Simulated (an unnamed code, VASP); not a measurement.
**Cross-check of HfO2 (partly crystallised HfO2 at 9.10 g/cm^3) between VASP and the unnamed code**

Aim: how closely do two programs agree when they are given the same cell, functional and k mesh? Of the first pair: The structure shown is the start of the unnamed-code relaxation below; VASP solves that cell, so the two are compared at the walk's first step.

Method: plane waves, with VASP 6.6.1 beside it; PBE, in the unnamed code.

## 1. The structure

The cell holds 78 atoms: 26 Hf and 52 O. Its edges and angles: a = 9.997 Å, b = 9.997 Å, c = 9.997 Å, α = 90.0°, β = 90.0°, γ = 90.0°. As first built, before any earlier steps moved the atoms or strained the cell (in the runner's words): 78 atoms (26 Zr, 52 O) placed at random at 5.32 g/cm^3, melted at 5000 K for 10 ps at fixed volume with the Morse and Coulomb pair potential with partial charges (Pedone, Malavasi, Menziani, Cormack and Segre, J. Phys. Chem. B 110, 11780 (2006)). Quenched from 5000 K to 300 K at 50 K/ps and fixed volume, held 5 ps, then minimised at fixed cell. Then Zr was replaced by Hf (the potential has no terms for the new elements, so the cell is a start for a DFT relaxation).

## 2. The unnamed code: relaxation, PBE

The unnamed code runs on its default PAW (the set named soft_2) files.

The two programs are compared at the cell with which this relaxation starts, whose forces are those of its first step.

input.yaml reads:

```yaml
crystal:
  lattice:
    - [9.9973, 0.0, 0.0]
    - [0.0, 9.9973, 0.0]
    - [0.0, 0.0, 9.9973]
  atoms:
    - { symbol: Hf, position: [0.71994, 0.8824, 0.60372] }
    - { symbol: Hf, position: [0.47519, 0.10565, 0.01052] }
    - { symbol: Hf, position: [0.82221, 0.1406, 0.89118] }
    - { symbol: Hf, position: [0.19289, 0.41794, 0.0973] }
    - { symbol: Hf, position: [0.6498, 0.65825, 0.30475] }
    - { symbol: Hf, position: [0.98617, 0.59399, 0.49686] }
    - { symbol: Hf, position: [0.01925, 0.7703, 0.80925] }
    - { symbol: Hf, position: [0.84814, 0.20492, 0.55117] }
    - { symbol: Hf, position: [0.35335, 0.73287, 0.05723] }
    - { symbol: Hf, position: [0.65923, 0.8163, 0.93884] }
    - { symbol: Hf, position: [0.35976, 0.80888, 0.68352] }
    - { symbol: Hf, position: [0.98608, 0.70685, 0.14778] }
    - { symbol: Hf, position: [0.5616, 0.436, 0.92295] }
    - { symbol: Hf, position: [0.11615, 0.02952, 0.09405] }
    - { symbol: Hf, position: [0.05277, 0.92197, 0.46572] }
    - { symbol: Hf, position: [0.78358, 0.99026, 0.23413] }
    - { symbol: Hf, position: [0.4789, 0.18174, 0.63701] }
    - { symbol: Hf, position: [0.519, 0.31399, 0.29317] }
    - { symbol: Hf, position: [0.64018, 0.496, 0.59722] }
    - { symbol: Hf, position: [0.26396, 0.47834, 0.76714] }
    - { symbol: Hf, position: [0.1757, 0.0972, 0.75693] }
    - { symbol: Hf, position: [0.18354, 0.25538, 0.3904] }
    - { symbol: Hf, position: [0.41744, 0.95775, 0.3474] }
    - { symbol: Hf, position: [0.91631, 0.45565, 0.848] }
    - { symbol: Hf, position: [0.31455, 0.60072, 0.4011] }
    - { symbol: Hf, position: [0.84908, 0.31835, 0.20021] }
    - { symbol: O, position: [0.27244, 0.27474, 0.70078] }
    - { symbol: O, position: [0.99532, 0.91509, 0.25118] }
    - { symbol: O, position: [0.45388, 0.11324, 0.21965] }
    - { symbol: O, position: [0.61602, 0.87467, 0.29339] }
    - { symbol: O, position: [0.78664, 0.80231, 0.11188] }
    - { symbol: O, position: [0.39068, 0.24026, 0.4535] }
    - { symbol: O, position: [0.30393, 0.61172, 0.6143] }
    - { symbol: O, position: [0.56009, 0.6386, 0.99236] }
    - { symbol: O, position: [0.99649, 0.45704, 0.16333] }
    - { symbol: O, position: [0.11079, 0.40024, 0.9028] }
    - { symbol: O, position: [0.721, 0.50768, 0.79359] }
    - { symbol: O, position: [0.6465, 0.28487, 0.56242] }
    - { symbol: O, position: [0.90494, 0.12332, 0.11565] }
    - { symbol: O, position: [0.46982, 0.89341, 0.98712] }
    - { symbol: O, position: [0.44332, 0.67348, 0.24076] }
    - { symbol: O, position: [0.9291, 0.78678, 0.57948] }
    - { symbol: O, position: [0.31794, 0.41196, 0.2673] }
    - { symbol: O, position: [0.27904, 0.70836, 0.85598] }
    - { symbol: O, position: [0.04734, 0.11111, 0.5852] }
    - { symbol: O, position: [0.83867, 0.9983, 0.44822] }
    - { symbol: O, position: [0.14473, 0.45534, 0.45688] }
    - { symbol: O, position: [0.76155, 0.06672, 0.70031] }
    - { symbol: O, position: [0.94166, 0.63022, 0.9534] }
    - { symbol: O, position: [0.07358, 0.84403, 0.00099] }
    - { symbol: O, position: [0.28394, 0.90296, 0.17483] }
    - { symbol: O, position: [0.68973, 0.45676, 0.24162] }
    - { symbol: O, position: [0.01765, 0.07172, 0.88577] }
    - { symbol: O, position: [0.82041, 0.83511, 0.81156] }
    - { symbol: O, position: [0.68307, 0.02943, 0.00337] }
    - { symbol: O, position: [0.96062, 0.25683, 0.37553] }
    - { symbol: O, position: [0.15834, 0.22221, 0.17955] }
    - { symbol: O, position: [0.70577, 0.18909, 0.28279] }
    - { symbol: O, position: [0.03795, 0.57672, 0.71181] }
    - { symbol: O, position: [0.51448, 0.50198, 0.42815] }
    - { symbol: O, position: [0.89534, 0.2801, 0.74475] }
    - { symbol: O, position: [0.47924, 0.45342, 0.72839] }
    - { symbol: O, position: [0.56486, 0.81097, 0.74088] }
    - { symbol: O, position: [0.55058, 0.0115, 0.52115] }
    - { symbol: O, position: [0.5467, 0.21321, 0.83846] }
    - { symbol: O, position: [0.21776, 0.03988, 0.4023] }
    - { symbol: O, position: [0.38002, 0.80151, 0.47453] }
    - { symbol: O, position: [0.12824, 0.723, 0.41092] }
    - { symbol: O, position: [0.52589, 0.30587, 0.07969] }
    - { symbol: O, position: [0.80217, 0.33324, 0.98677] }
    - { symbol: O, position: [0.87198, 0.65607, 0.32191] }
    - { symbol: O, position: [0.14953, 0.8843, 0.68737] }
    - { symbol: O, position: [0.83842, 0.45761, 0.53703] }
    - { symbol: O, position: [0.67388, 0.69181, 0.5159] }
    - { symbol: O, position: [0.3639, 0.02015, 0.70787] }
    - { symbol: O, position: [0.34949, 0.46687, 0.96246] }
    - { symbol: O, position: [0.27026, 0.10254, 0.95552] }
    - { symbol: O, position: [0.18804, 0.62823, 0.1349] }
kpoints:
  mp_grid: { grid: [1, 1, 1] }
hamiltonian:
  xc: pbe
scf:
  occupations: { method: fixed }
output:
  forces: true
relax:
  f_tol: 0.05
  max_steps: 150
  cell: {}
```

Command:

```console
$ dft run input.yaml --threads 4 --pin off --max-ram 8192MiB --backend cpu --events-out ev --progress --plain --runs-dir out
```

Numbers of over 12 decimals in the logs are rounded to 6 here.

The log of the run:

```text
Engine: dft, x86_64-unknown-linux-gnu
Pseudopotentials: kind: paw
Pseudopotential: Hf, paw, valence charge 26, recommended cutoff 420 eV (normal), Hf.paw
Pseudopotential: O, paw, valence charge 6, recommended cutoff 420 eV (normal), O.paw
Functional definition: PBE
  parameter kappa = 0.804
  parameter beta = 0.066725
  exchange = pbe_x(kappa = kappa, mu = beta*pi^2/3)
  correlation = pbe_c(beta = beta)
Crystal: 78 atoms, lattice volume = 999.190 Å³
Basis set: ecut = 420 eV, 19549 PW (Γ), exchange–correlation on 144×144×144 points (8 copies of the dense FFT grid, shifted against one another)
Bands: 593, of which v1, the nominal top of the filled ones, is band 494 counted from 1 (493 counted from 0)
Symmetry: 1 space group operations
Space group: P1 (ITA 1), of the structure as read, at distance tolerance 1.0e-4 Å
k-points: 1
Non-local potential: Hf, projectors of the file, l = 0: 3, l = 1: 2, l = 2: 2, l = 3: 3
Non-local potential: O, projectors of the file, l = 0: 2, l = 1: 2, l = 2: 1
PAW form: soft (Blöchl's): semilocal exchange-correlation on the pseudo side does not see the compensation charge
PAW one-centre angular grid: Hf, 590 points (default); XC on 64 Gauss nodes
PAW one-centre angular grid: O, 110 points (default); XC on 64 Gauss nodes
Initial density: superposition of atomic densities (neutral atoms: chi_scale 0, normalization atom), corrected by the library's trained network
Initial wavefunctions: pseudopotential atomic-orbital guess
Functional: x = pbe(κ = 0.804, μ = 0.219515), c = pbe(β = 0.066725)
SCF iter   1: F=—  HF=-438390.860772 eV  |F-HF|=—  |Δ(HF+E_count)|=         —  Δρ=3.97e-3  dr2=1.74e-1  ethr=1.77e-3  ⟨swp⟩=3.0  Hψ=1549  notcnv=0  defer=93
preconditioner: auto → Resta (q_TF=auto, 2.723 Å⁻¹)  ε∞=5.2  [insulator: Δε(μ)=3.833 eV  Ē_g=17.487 eV  n_scr=340 (ndim 8)  ℏωp=35.9 eV  f_vac=0.076  ε∞_Penn≈5.2]
SCF iter   2: F=—  HF=-438390.846230 eV  |F-HF|=—  |Δ(HF+E_count)|=   1.45e-2  Δρ=1.91e-3  dr2=2.81e-2  ethr=1.76e-5  ⟨swp⟩=2.0  Hψ=1050  notcnv=0  defer=97
SCF iter   3: F=—  HF=-438390.847017 eV  |F-HF|=—  |Δ(HF+E_count)|=   7.86e-4  Δρ=8.75e-4  dr2=9.35e-3  ethr=2.84e-6  ⟨swp⟩=2.0  Hψ=842  notcnv=0  defer=97
SCF iter   4: F=—  HF=-438390.847669 eV  |F-HF|=—  |Δ(HF+E_count)|=   6.52e-4  Δρ=2.21e-4  dr2=5.79e-4  ethr=9.46e-7  ⟨swp⟩=2.0  Hψ=996  notcnv=0  defer=97
SCF iter   5: F=—  HF=-438390.847706 eV  |F-HF|=—  |Δ(HF+E_count)|=   3.69e-5  Δρ=1.21e-4  dr2=1.55e-4  ethr=5.86e-8  ⟨swp⟩=2.0  Hψ=994  notcnv=0  defer=96
SCF iter   6: F=—  HF=-438390.847684 eV  |F-HF|=—  |Δ(HF+E_count)|=   2.22e-5  Δρ=3.85e-5  dr2=1.86e-5  ethr=1.57e-8  ⟨swp⟩=2.0  Hψ=994  notcnv=0  defer=93
SCF iter   7: F=—  HF=-438390.849762 eV  |F-HF|=—  |Δ(HF+E_count)|=   2.08e-3  Δρ=2.82e-5  dr2=7.78e-6  ethr=1.88e-9  ⟨swp⟩=2.0  Hψ=1087  notcnv=0  defer=94
SCF iter   8: F=—  HF=-438390.849763 eV  |F-HF|=—  |Δ(HF+E_count)|=   1.18e-6  Δρ=9.26e-6  dr2=9.77e-7  ethr=7.87e-10  ⟨swp⟩=2.0  Hψ=890  notcnv=0  defer=94
SCF iter   9: F=—  HF=-438390.849764 eV  |F-HF|=—  |Δ(HF+E_count)|=   6.46e-7  Δρ=3.04e-6  dr2=1.25e-7  ethr=9.89e-11  ⟨swp⟩=2.0  Hψ=994  notcnv=0  defer=94
SCF iter  10: F=-438390.849764 eV  HF=-438390.849764 eV  |F-HF|=3.31e-8  |Δ(HF+E_count)|=   1.26e-7  Δρ=2.28e-6  dr2=5.43e-8  ethr=1.01e-11  ⟨swp⟩=4.0  Hψ=1890  notcnv=0
SCF 1 converged in 10 iterations: F = -438390.849764 eV  dr2 = 5.43e-8
  greatest PAW one-centre occupation: 0.999 electrons in one spin orbital (limit 2), on the Hf atom at site 23 (counted from 0), in its partial waves of l = 0
relax step   1: F+E_penalty+E_count = -438390.84976405 eV  Δ(F+E_penalty+E_count) = +0.000e0 eV  max|allowed force component| = 9.861e-1 eV/Å  Δτ_max = 0.0000 Å  P = -12.452 GPa  Ω = 999.190 Å³  (10 SCF iters, dr2 threshold 1.00e-7 eV, accepted)
Crystal: 78 atoms, lattice volume = 908.445 Å³
Basis set: ecut = 420 eV, 17773 PW (Γ), exchange–correlation on 144×144×144 points (8 copies of the dense FFT grid, shifted against one another)
Initial density: handed on by an earlier stage of this run
Initial wavefunctions: those handed on with the density
iter 1 solved again at ethr=1.56e-4 eV; its pass at ethr=3.10e-3 eV (dr2=1.54e0 eV) is discarded
SCF iter   1: F=—  HF=-438394.803977 eV  |F-HF|=—  |Δ(HF+E_count)|=         —  Δρ=1.50e-2  dr2=1.51e0  ethr=1.56e-4  ⟨swp⟩=2.0  Hψ=2484  notcnv=0  defer=94
preconditioner: auto → Resta (q_TF=auto, 2.767 Å⁻¹)  ε∞=5.4  [insulator: Δε(μ)=4.165 eV  Ē_g=17.925 eV  n_scr=328 (ndim 8)  ℏωp=37.7 eV  f_vac=0.042  ε∞_Penn≈5.4]
SCF iter   2: F=—  HF=-438394.457012 eV  |F-HF|=—  |Δ(HF+E_count)|=   3.47e-1  Δρ=7.56e-3  dr2=4.79e-1  ethr=1.53e-4  ⟨swp⟩=3.0  Hψ=657  notcnv=0  defer=97
SCF iter   3: F=—  HF=-438394.352424 eV  |F-HF|=—  |Δ(HF+E_count)|=   1.05e-1  Δρ=2.88e-3  dr2=8.24e-2  ethr=4.84e-5  ⟨swp⟩=3.0  Hψ=970  notcnv=0  defer=97
[...]
atom  47  O     -0.00336335    -0.00317978     0.00160090
  atom  48  O      0.00054690     0.00026085    -0.00072333
  atom  49  O      0.00464493     0.00680344     0.00160517
  atom  50  O     -0.00390049     0.00158446    -0.00021818
  atom  51  O     -0.00706979     0.00405709    -0.00170637
  atom  52  O     -0.00087357     0.00053193    -0.00094049
  atom  53  O     -0.00289088     0.00119878     0.00364970
  atom  54  O      0.00597845    -0.00372130     0.00427415
  atom  55  O     -0.00070457     0.00120120     0.00179350
  atom  56  O      0.00662035     0.00297848    -0.00025269
  atom  57  O      0.00073129     0.00149624    -0.00131527
  atom  58  O      0.00055270    -0.00066209    -0.00095385
  atom  59  O      0.00213140    -0.00202133    -0.00057964
  atom  60  O     -0.00475585    -0.00157695     0.00165018
  atom  61  O     -0.00081392    -0.00120148    -0.00028522
  atom  62  O     -0.00114711     0.00478054     0.00487766
  atom  63  O     -0.00054450     0.00364002    -0.00135685
  atom  64  O     -0.00037947    -0.00045974    -0.00192754
  atom  65  O     -0.00090673    -0.00097853    -0.00691048
  atom  66  O     -0.00603902    -0.00196412    -0.00126565
  atom  67  O      0.00386313     0.00018316     0.00523555
  atom  68  O     -0.00070810    -0.00223837    -0.00025950
  atom  69  O     -0.00069683     0.00289059     0.01245887
  atom  70  O     -0.00131901     0.00150327    -0.00045804
  atom  71  O     -0.00165892     0.00224670     0.00221626
  atom  72  O     -0.00426703    -0.00552723    -0.00288920
  atom  73  O      0.00206671    -0.00048031    -0.00011955
  atom  74  O     -0.00028069    -0.00269895     0.00028125
  atom  75  O     -0.00190263    -0.00576387     0.00433028
  atom  76  O     -0.00597020    -0.00049813    -0.00369242
  atom  77  O     -0.00427456    -0.00112001     0.00184054
  atom  78  O     -0.00161382     0.00083162     0.00186487
  max |Σ_I F_I| component: 7.57e-6 eV/Å
--- Stress (GPa, compression-positive) ---
        0.023706       0.014472      -0.008082
        0.014472       0.011039      -0.013008
       -0.008082      -0.013008       0.002926
  P = ⅓ Tr σ = 0.0126 GPa (0.126 kbar)
--- Relaxed structure (20 steps of the walk, 18 accepted, 3 SCFs on fresh bases) ---
  F+E_penalty+E_count = -438395.81257019 eV   max|allowed force component| = 1.708e-2 eV/Å   (the final SCF, on the basis selected at the relaxed cell)
  cell:  # Å, volume = 911.2021 Å³
    - [9.735105, 0.240954, -0.152553]
    - [0.240954, 9.576650, -0.247980]
    - [-0.152553, -0.247980, 9.788445]
  atoms:
    - { symbol: Hf, position: [0.720145, 0.879122, 0.606214] }
    - { symbol: Hf, position: [0.466042, 0.092601, -0.00377577] }
    - { symbol: Hf, position: [0.813726, 0.129599, 0.891265] }
    - { symbol: Hf, position: [0.191187, 0.405347, 0.085770] }
    - { symbol: Hf, position: [0.660862, 0.667143, 0.272865] }
    - { symbol: Hf, position: [0.983408, 0.595584, 0.494711] }
    - { symbol: Hf, position: [0.029832, 0.806056, 0.822776] }
    - { symbol: Hf, position: [0.851208, 0.215180, 0.556050] }
    - { symbol: Hf, position: [0.361128, 0.712797, 0.057435] }
    - { symbol: Hf, position: [0.662775, 0.784308, 0.929499] }
    - { symbol: Hf, position: [0.361891, 0.819703, 0.691210] }
    - { symbol: Hf, position: [0.988887, 0.689682, 0.145497] }
    - { symbol: Hf, position: [0.575112, 0.423057, 0.932604] }
    - { symbol: Hf, position: [0.136352, 0.017578, 0.140094] }
    - { symbol: Hf, position: [0.048678, 0.927851, 0.467650] }
    - { symbol: Hf, position: [0.781175, 0.988923, 0.223605] }
    - { symbol: Hf, position: [0.481235, 0.197123, 0.647136] }
    - { symbol: Hf, position: [0.517561, 0.309840, 0.287503] }
    - { symbol: Hf, position: [0.629159, 0.514097, 0.602863] }
    - { symbol: Hf, position: [0.264111, 0.493302, 0.764367] }
    - { symbol: Hf, position: [0.168845, 0.123229, 0.765767] }
    - { symbol: Hf, position: [0.176140, 0.263203, 0.395646] }
    - { symbol: Hf, position: [0.423938, 0.978740, 0.362591] }
    - { symbol: Hf, position: [0.918129, 0.475137, 0.809276] }
    - { symbol: Hf, position: [0.315293, 0.604057, 0.403336] }
    - { symbol: Hf, position: [0.853574, 0.320789, 0.195076] }
    - { symbol: O, position: [0.278869, 0.285371, 0.686556] }
    - { symbol: O, position: [0.984862, 0.900761, 0.254835] }
    - { symbol: O, position: [0.452977, 0.106391, 0.202923] }
    - { symbol: O, position: [0.613948, 0.887966, 0.295816] }
    - { symbol: O, position: [0.776130, 0.772228, 0.120993] }
    - { symbol: O, position: [0.390136, 0.199189, 0.442964] }
    - { symbol: O, position: [0.334805, 0.616688, 0.616439] }
    - { symbol: O, position: [0.567749, 0.627438, 1.026247] }
    - { symbol: O, position: [0.992716, 0.461875, 0.136031] }
    - { symbol: O, position: [0.115280, 0.384391, 0.882384] }
    - { symbol: O, position: [0.711686, 0.547694, 0.814198] }
    - { symbol: O, position: [0.650822, 0.294483, 0.562819] }
    - { symbol: O, position: [0.907184, 0.117413, 0.105025] }
    - { symbol: O, position: [0.466716, 0.871911, 0.960008] }
    - { symbol: O, position: [0.447332, 0.657228, 0.252259] }
    - { symbol: O, position: [0.923906, 0.794842, 0.575086] }
    - { symbol: O, position: [0.308605, 0.399071, 0.272326] }
    - { symbol: O, position: [0.262937, 0.720307, 0.851333] }
    - { symbol: O, position: [0.068870, 0.138552, 0.568691] }
    - { symbol: O, position: [0.844768, 1.015743, 0.443905] }
    - { symbol: O, position: [0.155262, 0.464111, 0.475580] }
    - { symbol: O, position: [0.766842, 0.070203, 0.690186] }
    - { symbol: O, position: [0.949874, 0.641518, 0.942842] }
    - { symbol: O, position: [0.075463, 0.847546, 0.022370] }
[...]
- { symbol: O, position: [0.877921, 0.629770, 0.316673] }
    - { symbol: O, position: [0.155019, 0.904085, 0.674350] }
    - { symbol: O, position: [0.845656, 0.469896, 0.593355] }
    - { symbol: O, position: [0.671650, 0.685074, 0.486315] }
    - { symbol: O, position: [0.370314, 0.040181, 0.741900] }
    - { symbol: O, position: [0.350015, 0.487471, 0.959971] }
    - { symbol: O, position: [0.251472, 0.114121, 0.975811] }
    - { symbol: O, position: [0.194273, 0.617773, 0.143339] }
```

The job ended after 3.7 min (4 threads of Intel Xeon Platinum 8488C (Sapphire Rapids), shared host; peak memory 1.9 GiB).

[end of part 1 of 2]

[Lines on the potential files, build, host, timing and source positions are cut from VASP's logs without a mark.]

[Logs are printed without paths, hosts, clocks, repeated set-up lines and the standing remarks that a program may print on its own settings, such as how far it seeks lower states.]

[Hosts, paths, dates, database ids (printed as entryN), source tags and the programs' standing remarks are cut or masked in the printed files.]

[VASP runs that did not converge can be left out without a line of their own.]
